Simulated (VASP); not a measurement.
Here is a VASP 6.6.1 calculation.

INCAR

```
SYSTEM = LuPb2
PREC = Accurate
ENCUT = 520
EDIFF = 1E-8
ISMEAR = -1
SIGMA = 0.05
LREAL = .False.
LASPH = .True.
NELM = 60
ALGO = Normal
ISIF = 2
LWAVE = .False.
LCHARG = .False.
GGA = PS
LEFG = .True.
NBANDS = 34
```

File KPOINTS:

```
Automatic mesh
0
Gamma
  12 12 12
  0 0 0
```

POSCAR

```
LuPb2
1.0
   -1.8280057137      1.8280057137      6.4713404830
    1.8280057137     -1.8280057137      6.4713404830
    1.8280057137      1.8280057137     -6.4713404830
Lu Pb
1 2
Direct
    0.0000000000      0.0000000000      0.0000000000
    0.3330000000      0.3330000000      0.0000000000
    0.6670000000      0.6670000000      0.0000000000
```

Potentials or basis: VASP PAW PBE potentials, release 64 (Lu, Pb_d).

Run with:

```bash
$ cat potpaw_PBE.64/Lu/POTCAR potpaw_PBE.64/Pb_d/POTCAR > POTCAR
$ mpirun -np 1 vasp_std > vasp.out
```

(1) What does it give for the band gap on the k mesh?

(2) Estimate the largest force.

(3) Estimate the pressure.

## Answers

(1) zero (an odd number of electrons rules out a gap without spin polarisation).

(2) 0.373 eV/Å.

(3) -2.1 GPa.

Caveat: without QUAD_EFG the Cq values of the log hold for a quadrupole moment of 1 mb, not for the nuclei; the PAW data sets were made with another functional, which shifts forces and pressure a little; spin-orbit coupling is left out, which moves the levels of the heavy elements.

Run time: the VASP run behind this (3 atoms in its input) took 39 min on one MPI rank of Intel Xeon 8259CL. The host was shared with other jobs, which can slow a run.
